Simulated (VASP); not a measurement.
# Cs12Pd7Cl24 (a cell with a defect) in VASP: relaxation of the atoms with PBEsol

Aim: the relaxation of the atoms of Cs12Pd7Cl24 (a cell with a defect) with PBEsol.

Everything below comes from runs of VASP 6.6.1. Logs are shortened: lines on timing, memory, paths and dates and some standing lists are left out, and cuts for length are marked.

## Step 1: The cell of the first run

The cell holds a defect, 43 atoms: a = 10.466 Å, b = 10.466 Å, c = 13.813 Å, α = 90.00°, β = 90.00°, γ = 90.00°.

## Step 2: Relaxation of the atoms, PBEsol

Input file INCAR:

```
SYSTEM = Cs12Pd7Cl24
  PREC = Accurate
  ENCUT = 520
  EDIFF = 1E-7
  ISMEAR = 0
  SIGMA = 0.01
  LREAL = Auto
  LASPH = .True.
  NELM = 80
  ALGO = Normal
  ISIF = 2
  LWAVE = .False.
  LCHARG = .False.
  GGA = PS
  IBRION = 2
  NSW = 90
  EDIFFG = -0.02
  NCORE = 4
```

Input file KPOINTS:

```
Automatic mesh
0
Gamma
  1 1 1
  0 0 0
```

Input file POSCAR:

```
Cs12Pd7Cl24
1.0
    7.4003301100      7.4003301100      0.0000000000
   -7.4003301100      7.4003301100      0.0000000000
    0.0000000000      0.0000000000     13.8129827400
Cs Pd Cl
12 7 24
Direct
    0.2155653700      0.2440029100      0.1679886700
    0.7442074900      0.7543198200      0.1679636400
    0.2559965200      0.7545374900      0.1679871900
    0.7838906500      0.2436935600      0.1679620200
    0.2533797200      0.2515204300      0.5027600000
    0.7513462300      0.7480525300      0.5008132200
    0.2488982400      0.7483141000      0.5008525900
    0.7462932500      0.2512475000      0.5027246600
    0.2534009100      0.2515090200      0.8332164700
    0.7513557400      0.7480507900      0.8351245700
    0.2489125700      0.7483486300      0.8351292700
    0.7463195500      0.2512731400      0.8332018400
   -0.0000279600     -0.0005938100     -0.0049737400
    0.4999490600      0.5025131700      0.0090083800
   -0.0000407700     -0.0006293800      0.3409417100
    0.5438000000      0.6093000000      0.5000000000
   -0.0000032600      0.0002343200      0.6679762100
    0.5000303500      0.5005093400      0.6679752900
    0.5000000000      0.5000000000      0.3333330000
    0.2193573800      0.0000658700     -0.0032243100
    0.7191019000      0.5000144600      0.0081582400
    0.2807986100      0.5002577300      0.0081401000
    0.7805830900     -0.0001852100     -0.0032934200
    0.0001059600      0.7806549300      0.0038582500
    0.4998279300      0.2751517800      0.0052926000
   -0.0001658100      0.2188341700     -0.0151855800
    0.5000954000      0.7238198800     -0.0034722700
    0.2193443600      0.0000362900      0.3392443400
    0.7194487700      0.5000000000      0.3333333300
    0.2805512300      0.5000000000      0.3333333300
    0.7805697900     -0.0002162800      0.3391998600
    0.0000931900      0.7806188800      0.3321160800
    0.5000000000      0.2805512300      0.3333333300
   -0.0001821000      0.2187956300      0.3511427600
    0.5000000000      0.7194487700      0.3333333300
    0.2193997200      0.0001123300      0.6679970500
    0.7193048600      0.5004009400      0.6679453900
    0.2807571800      0.5006211800      0.6680060600
    0.7806014700     -0.0001381500      0.6679561400
    0.0001193600      0.7807828000      0.6679817300
    0.4998925300      0.2809718800      0.6679659200
   -0.0001356200      0.2196122200      0.6679722200
    0.5001395500      0.7194973500      0.6679795000
```

Potentials or basis: VASP PAW PBE potentials, release 64 (Cs_sv, Pd, Cl).

Command:

```
$ cat potpaw_PBE.64/Cs_sv/POTCAR potpaw_PBE.64/Pd/POTCAR potpaw_PBE.64/Cl/POTCAR > POTCAR
$ mpirun -np 4 vasp_gam > vasp.out
```

OUTCAR:

```text
SYSTEM = Cs12Pd7Cl24
   PREC = Accurate
   ENCUT = 520
   EDIFF = 1E-7
   ISMEAR = 0
   LREAL = Auto
   LASPH = .True.
   NELM = 80
   ISIF = 2
   GGA = PS
   IBRION = 2
   NSW = 90
   EDIFFG = -0.02

 ion  position               nearest neighbor table
   1  0.216  0.244  0.168-
   2  0.744  0.754  0.168-
   3  0.256  0.755  0.168-
   4  0.784  0.244  0.168-
   5  0.253  0.252  0.503-
   6  0.751  0.748  0.501-  16 2.61
   7  0.249  0.748  0.501-
   8  0.746  0.251  0.503-
   9  0.253  0.252  0.833-
  10  0.751  0.748  0.835-
  11  0.249  0.748  0.835-
  12  0.746  0.251  0.833-
  13  1.000  0.999  0.995-  24 2.29  20 2.30  23 2.30  26 2.30
  14  0.500  0.503  0.009-  22 2.29  21 2.29  27 2.32  25 2.38
  15  1.000  0.999  0.341-  32 2.29  28 2.30  31 2.30  34 2.30
  16  0.544  0.609  0.500-  19 2.61   6 2.61  35 2.62  18 2.62  43 2.63
  17  1.000  0.000  0.668-  42 2.30  39 2.30  36 2.30  40 2.30
  18  0.500  0.501  0.668-  43 2.29  38 2.29  37 2.29  41 2.30  16 2.62
  19  0.500  0.500  0.333-  29 2.30  30 2.30  33 2.30  35 2.30  16 2.61
  20  0.219  0.000  0.997-  13 2.30
  21  0.719  0.500  0.008-  14 2.29
  22  0.281  0.500  0.008-  14 2.29
  23  0.781  1.000  0.997-  13 2.30
  24  0.000  0.781  0.004-  13 2.29
  25  0.500  0.275  0.005-  14 2.38
  26  1.000  0.219  0.985-  13 2.30
  27  0.500  0.724  0.997-  14 2.32
  28  0.219  0.000  0.339-  15 2.30
  29  0.719  0.500  0.333-  19 2.30
  30  0.281  0.500  0.333-  19 2.30
  31  0.781  1.000  0.339-  15 2.30
  32  0.000  0.781  0.332-  15 2.29
  33  0.500  0.281  0.333-  19 2.30
  34  1.000  0.219  0.351-  15 2.30
  35  0.500  0.719  0.333-  19 2.30  16 2.62
  36  0.219  0.000  0.668-  17 2.30
  37  0.719  0.500  0.668-  18 2.29
  38  0.281  0.501  0.668-  18 2.29
  39  0.781  1.000  0.668-  17 2.30
  40  0.000  0.781  0.668-  17 2.30
  41  0.500  0.281  0.668-  18 2.30
  42  1.000  0.220  0.668-  17 2.30
  43  0.500  0.719  0.668-  18 2.29  16 2.63

  LATTYP: Found a simple tetragonal cell.
 ALAT       =    10.4656472076
 C/A-ratio  =     1.3198402799

  Lattice vectors:

 A1 = (   7.4003301100,   7.4003301100,   0.0000000000)
 A2 = (  -7.4003301100,   7.4003301100,   0.0000000000)
 A3 = (   0.0000000000,   0.0000000000,  13.8129827400)

Analysis of symmetry for initial positions (statically):
=====================================================================
 Subroutine PRICEL returns:
 Original cell was already a primitive cell.

 Routine SETGRP: Setting up the symmetry group for a
 simple tetragonal supercell.

 Subroutine GETGRP returns: Found  1 space group operations
 (whereof  1 operations were pure point group operations)
 out of a pool of 16 trial point group operations.

The static configuration has the point symmetry C_1 .

Analysis of symmetry for dynamics (positions and initial velocities):
=====================================================================
 Subroutine PRICEL returns:
 Original cell was already a primitive cell.

 Routine SETGRP: Setting up the symmetry group for a
 simple tetragonal supercell.

 Subroutine GETGRP returns: Found  1 space group operations
 (whereof  1 operations were pure point group operations)
 out of a pool of 16 trial point group operations.

The dynamic configuration has the point symmetry C_1 .

 Subroutine INISYM returns: Found  1 space group operations
 (whereof  1 operations are pure point group operations),
 and found     1 'primitive' translations

----------------------------------------------------------------------------------------

                                     Primitive cell

  volume of cell :    1512.9328

  direct lattice vectors                    reciprocal lattice vectors
     7.400330110  7.400330110  0.000000000     0.067564554  0.067564554  0.000000000
    -7.400330110  7.400330110  0.000000000    -0.067564554  0.067564554  0.000000000
     0.000000000  0.000000000 13.812982740     0.000000000  0.000000000  0.072395660

  length of vectors
    10.465647208 10.465647208 13.812982740     0.095550708  0.095550708  0.072395660

  position of ions in fractional coordinates (direct lattice)
[... 99 lines left out ...]

  Cartesian coordinates                     Fractional coordinates (reciprocal lattice)
     0.067564554  0.067564554  0.000000000     1.000000000  0.000000000  0.000000000
    -0.067564554  0.067564554  0.000000000     0.000000000  1.000000000  0.000000000
     0.000000000  0.000000000  0.072395660     0.000000000  0.000000000  1.000000000

  Length of vectors
     0.095550708  0.095550708  0.072395660

  Shift w.r.t. Gamma in fractional coordinates (k-lattice)
     0.000000000  0.000000000  0.000000000

 Subroutine IBZKPT returns following result:
 ===========================================

 Found      1 irreducible k-points:

 Following reciprocal coordinates:
            Coordinates               Weight
  0.000000  0.000000  0.000000      1.000000
   k-points           NKPTS =      1   k-points in BZ     NKDIM =      1   number of bands    NBANDS=    207
   number of dos      NEDOS =    301   number of ions     NIONS =     43
   total plane-waves  NPLWV = 691200
   dimension x,y,z NGX =    80 NGY =   80 NGZ =  108
   dimension x,y,z NGXF=   160 NGYF=  160 NGZF=  216
   ions per type =              12   7  24
   NGX,Y,Z   is equivalent  to a cutoff of  12.71, 12.71, 13.00 a.u.
   NGXF,Y,Z  is equivalent  to a cutoff of  25.42, 25.42, 26.00 a.u.
 SYSTEM =  Cs12Pd7Cl24
   PREC   = accura    normal or accurate (medium, high low for compatibility)
   ISTART =      0    job   : 0-new  1-cont  2-samecut
   ICHARG =      2    charge: 1-file 2-atom 10-const
   ISPIN  =      1    spin polarized calculation?
   LNONCOLLINEAR =      F non collinear calculations
   LSORBIT =      F    spin-orbit coupling
   LASPH  =      T    aspherical Exc in radial PAW
   ENCUT  =  520.0 eV  38.22 Ry    6.18 a.u.  19.46 19.46 25.68*2*pi/ulx,y,z
   NELM   =     80;   NELMIN=  2; NELMDL= -5     # of ELM steps
   EDIFF  = 0.1E-06   stopping-criterion for ELM
   LREAL  =      T    real-space projection
   EDIFFG = -.2E-01   stopping-criterion for IOM
   NSW    =     90    number of steps for IOM
   IBRION =      2    ionic relax: 0-MD 1-quasi-New 2-CG
   NFREE  =      1    steps in history (QN), initial steepest desc. (CG)
   ISIF   =      2    stress and relaxation
   ISYM   =      2    0-nonsym 1-usesym 2-fastsym
   POTIM  = 0.5000    time-step for ionic-motion
   TEBEG  =    0.0;   TEEND  =   0.0 temperature during run
   PSTRESS=    0.0 pullay stress
   NELECT =     346.0000    total number of electrons
   NUPDOWN=      -1.0000    fix difference up-down
   EMIN   =  10.00;   EMAX   =-10.00  energy-range for DOS
   EFERMI =   0.00;   METHOD = LEGACY
   ISMEAR =     0;   SIGMA  =   0.01  broadening in eV -4-tet -1-fermi 0-gaus
   EFERMI_NEDOS =   21; number of points for ismear=-14 and -15
   IALGO  =     38    algorithm
   IMIX   =      4    mixing-type and parameters
     AMIX     =   0.40;   BMIX     =  1.00
     AMIX_MAG =   1.60;   BMIX_MAG =  1.00
  volume/ion in A,a.u.               =      35.18       237.44
  Fermi-wavevector in a.u.,A,eV,Ry     =   1.001137  1.891875 13.636792  1.002276
  Thomas-Fermi vector in A             =   2.133540
   LORBIT       =      0    0 simple, 1 ext, 2 COOP (PROOUT), +10 PAW based schemes
   GGA     = PS    functional components
   LHFCALC =     F    Hartree Fock is set to
   AEXX    =    0.0000 exact exchange contribution
   IVDW    =     0    specifies the selected vdW correction
   LEPSILON=     F    determine dielectric tensor
   LRPA    =     F    only Hartree local field effects (RPA)
 conjugate gradient relaxation of ions
 non-spin polarized calculation
 Gauss-broadening in eV      SIGMA  =   0.01
  energy-cutoff  :      520.00
  volume of cell :     1512.93
 maximum number of plane-waves:     20414
 NGX is ok and might be reduce to    80
   NGX = 39   NGY = 39   NGZ = 51

--------------------------------------- Ionic step        1  -------------------------------------------

 number of electron     345.9999968 magnetization

 Free energy of the ion-electron system (eV)
  ---------------------------------------------------
  ext. energy  EPLUGINS =         0.00000000
  ---------------------------------------------------
  free energy    TOTEN  =      -157.43927101 eV

  energy without entropy =     -157.43927101  energy(sigma->0) =     -157.43927101

------------------------ aborting loop because EDIFF is reached ----------------------------------------

  FORCE on cell =-STRESS in cart. coord.  units (eV):
  Direction    XX          YY          ZZ          XY          YZ          ZX
  --------------------------------------------------------------------------------------
  -------------------------------------------------------------------------------------
  Total        1.1798736      5.0919447      3.0800405      0.9806925      0.0804108     -0.0137465
  in kB        1.2494717      5.3923071      3.2617251      1.0385413      0.0851541     -0.0145574
  external PRESSURE =       3.3011679 kB  Pullay stress =       0.0000000 kB
[... 212 lines left out ...]
  FREE ENERGIE OF THE ION-ELECTRON SYSTEM (eV)
  ---------------------------------------------------
  free  energy   TOTEN  =      -157.7682176103 eV

  energy  without entropy=     -157.7682176103  energy(sigma->0) =     -157.76821761

[... ionic steps 4 to 36 ...]

--------------------------------------- Ionic step       37  -------------------------------------------

 number of electron     345.9999970 magnetization

------------------------ aborting loop because EDIFF is reached ----------------------------------------
[... 149 lines left out ...]
--------------------------------------- Ionic step       39  -------------------------------------------

 number of electron     345.9999970 magnetization

 Free energy of the ion-electron system (eV)
  ---------------------------------------------------
  ext. energy  EPLUGINS =         0.00000000
  ---------------------------------------------------
  free energy    TOTEN  =      -158.24790469 eV

  energy without entropy =     -158.24790469  energy(sigma->0) =     -158.24790469

 E-fermi :   1.3425     XC(G=0):  -7.7214

 val. band max:        1.2928623466   @ k =   0.0000   0.0000   0.0000
 cond. band min:       1.6608638729   @ k =   0.0000   0.0000   0.0000
 fundamental gap:      0.3680015263
 Fermi energy:         1.3425281771

 k-point     1 :       0.0000    0.0000    0.0000
  band No.  band energies     occupation
      1     -19.7714      2.00000
      2     -19.7605      2.00000
      3     -19.7515      2.00000
      4     -19.7446      2.00000
      5     -19.7356      2.00000
      6     -19.7214      2.00000
[... 177 lines left out ...]
    184       5.0152      0.00000
    185       5.0898      0.00000
 [bands above 185 left out]

------------------------ aborting loop because EDIFF is reached ----------------------------------------

  FORCE on cell =-STRESS in cart. coord.  units (eV):
  Direction    XX          YY          ZZ          XY          YZ          ZX
  --------------------------------------------------------------------------------------
  -------------------------------------------------------------------------------------
  Total        2.0707592      2.0475847      0.9339911      1.0941722      0.0116868     -0.0098174
  in kB        2.1929086      2.1683671      0.9890851      1.1587149      0.0123761     -0.0103966
  external PRESSURE =       1.7834536 kB  Pullay stress =       0.0000000 kB
[... 58 lines left out ...]
  FREE ENERGIE OF THE ION-ELECTRON SYSTEM (eV)
  ---------------------------------------------------
  free  energy   TOTEN  =      -158.2479046943 eV

  energy  without entropy=     -158.2479046943  energy(sigma->0) =     -158.24790469

 reached required accuracy - stopping structural energy minimisation
```

It took 65 min on 4 MPI ranks of Intel Xeon Platinum 8375C at 2.90GHz (Ice Lake), shared host; peak memory 0.49 GiB.

What came out:

```
Free energy                  : -158.2479 eV
Energy gained by relaxing    : 18.8 meV/atom
Ionic steps                  : 39
Pressure after relaxing      : 0.2 GPa
Largest force after relaxing : 0.017 eV/Å
```

Forces on the atoms (eV/Å):
```
Cs  -0.001 -0.013  0.001
Cs  -0.001 -0.003 -0.002
Cs   0.002  0.000  0.001
Cs   0.008  0.000  0.001
Cs  -0.009  0.002 -0.001
Cs  -0.001 -0.001 -0.001
Cs   0.005  0.003 -0.001
Cs   0.000 -0.001 -0.003
Cs   0.003 -0.005 -0.005
Cs   0.001 -0.001  0.003
Cs   0.000 -0.001  0.000
Cs   0.000 -0.005 -0.004
Pd  -0.004  0.004  0.001
Pd   0.001  0.001  0.002
Pd   0.002 -0.004 -0.006
Pd  -0.017 -0.001  0.002
Pd   0.002 -0.003  0.005
Pd   0.008 -0.005 -0.007
Pd   0.002  0.003  0.011
Cl  -0.001  0.002 -0.001
Cl   0.012  0.008  0.000
Cl  -0.004 -0.010  0.000
Cl  -0.003  0.002 -0.001
Cl  -0.001  0.001  0.002
Cl   0.004 -0.001 -0.001
Cl  -0.006  0.006  0.002
Cl   0.002 -0.005 -0.005
Cl   0.004 -0.006 -0.001
Cl  -0.003  0.004 -0.003
Cl  -0.002 -0.004  0.001
Cl  -0.005  0.002  0.000
Cl   0.007  0.007  0.001
Cl   0.002 -0.001  0.001
Cl   0.002  0.000 -0.005
Cl  -0.001  0.004  0.001
Cl   0.004 -0.004  0.000
Cl  -0.003  0.006  0.009
Cl  -0.003 -0.002  0.003
Cl  -0.007  0.001 -0.001
Cl   0.008  0.005 -0.001
Cl  -0.005  0.007  0.000
Cl   0.002 -0.001  0.004
Cl  -0.003  0.006  0.001
```

Stress tensor (GPa, compression positive):
```
0.22 0.12 0.00
0.12 0.22 0.00
0.00 0.00 0.10
```

The path:
```tsv
step	energy change (eV)	largest force (eV/Å)	pressure (GPa)
1	0.0000	1.5341	0.33
2	-0.2226	0.9054	0.27
3	-0.3289	1.1019	0.26
4	-0.4635	0.4717	0.20
5	-0.4793	0.4692	0.19
6	-0.5430	0.3642	0.17
7	-0.6092	0.6407	0.15
8	-0.6533	0.3197	0.16
9	-0.6626	0.2933	0.17
10	-0.6894	0.2208	0.19
11	-0.7156	0.2603	0.25
12	-0.7352	0.2291	0.22
13	-0.7381	0.3929	0.21
14	-0.7539	0.1463	0.18
15	-0.7597	0.1389	0.15
16	-0.7671	0.1040	0.16
17	-0.7719	0.2217	0.18
18	-0.7773	0.1480	0.19
19	-0.7819	0.1358	0.21
20	-0.7869	0.1020	0.21
21	-0.7908	0.2166	0.20
22	-0.7955	0.0808	0.18
23	-0.7965	0.1248	0.17
24	-0.7990	0.0786	0.17
25	-0.8002	0.0830	0.17
26	-0.8023	0.0712	0.17
27	-0.8026	0.0743	0.17
28	-0.8042	0.0412	0.18
29	-0.8045	0.0617	0.18
30	-0.8058	0.0460	0.18
31	-0.8060	0.0954	0.17
32	-0.8069	0.0341	0.17
33	-0.8072	0.0347	0.17
34	-0.8076	0.0278	0.17
35	-0.8079	0.0738	0.17
36	-0.8083	0.0392	0.18
37	-0.8085	0.0245	0.18
38	-0.8085	0.0232	0.18
39	-0.8086	0.0173	0.18
```

Final structure:
```xyz
43
Lattice="7.4003 7.4003 0.0000 -7.4003 7.4003 0.0000 0.0000 0.0000 13.8130" Properties=species:S:1:pos:R:3 pbc="T T T"
Cs   -0.0195    3.7087    2.3273
Cs    0.0053   11.0668    2.3094
Cs   -3.6555    7.4247    2.3080
Cs    3.7103    7.4184    2.3281
Cs    0.1027    3.7172    6.9305
Cs    0.2297   11.4001    6.9305
Cs   -3.9850    7.2004    6.9300
Cs    3.7007    7.3064    6.9319
Cs   -0.0246    3.7038   11.5331
Cs    0.0010   11.0586   11.5459
Cs   -3.6467    7.4293   11.5471
Cs    3.7159    7.4257   11.5320
Pd   -7.3767    7.3901    0.0201
Pd    0.0091    7.4027    0.0244
Pd    0.0059    0.0076    4.5487
Pd   -1.0836    8.5105    6.9251
Pd   -7.3924    7.4080    9.3130
Pd    0.0416    7.3747    9.1276
Pd    0.0400    7.3745    4.7200
Cl   -5.7615    9.0202    0.0215
Cl    1.6346    9.0189    0.0236
Cl   -1.6160    5.7856    0.0236
Cl   -1.5990   13.1678    0.0206
Cl   -5.7511    5.7709    0.0144
Cl    1.6252    5.7800    0.0211
Cl   -1.6020    1.6095    0.0257
Cl   -1.6105    9.0312    0.0296
Cl    1.6286    1.6308    4.5685
Cl    1.6461    9.0118    4.7201
Cl   -1.6053    5.7769    4.7165
Cl   -1.6074   13.1764    4.5694
Cl   -5.7689    5.7867    4.4053
Cl    1.6763    5.7322    4.5375
Cl   -1.6150    1.6221    4.6749
Cl   -1.6424    9.0627    4.6942
Cl   -5.7696    9.0309    9.2929
Cl    1.6475    9.0122    9.1287
Cl   -1.6037    5.7768    9.1327
Cl   -1.6056   13.1767    9.2924
Cl   -5.7676    5.7865    9.4577
Cl    1.6776    5.7314    9.3268
Cl   -1.6129    1.6226    9.1851
Cl   -1.6441    9.0657    9.1531
```

Levels at points of the mesh, in eV from the Fermi level:
```csv
k point,band 169,band 170,band 171,band 172,band 173,band 174,band 175,band 176,band 177,band 178
"(0.00, 0.00, 0.00)",-0.82,-0.76,-0.72,-0.61,-0.05,0.32,0.35,0.36,0.81,0.82
```

Caveat: the k points lie up to 0.60 Å⁻¹ apart; the PAW data sets were made with another functional, which shifts forces and pressure a little; spin-orbit coupling is left out, which moves the levels of the heavy elements.
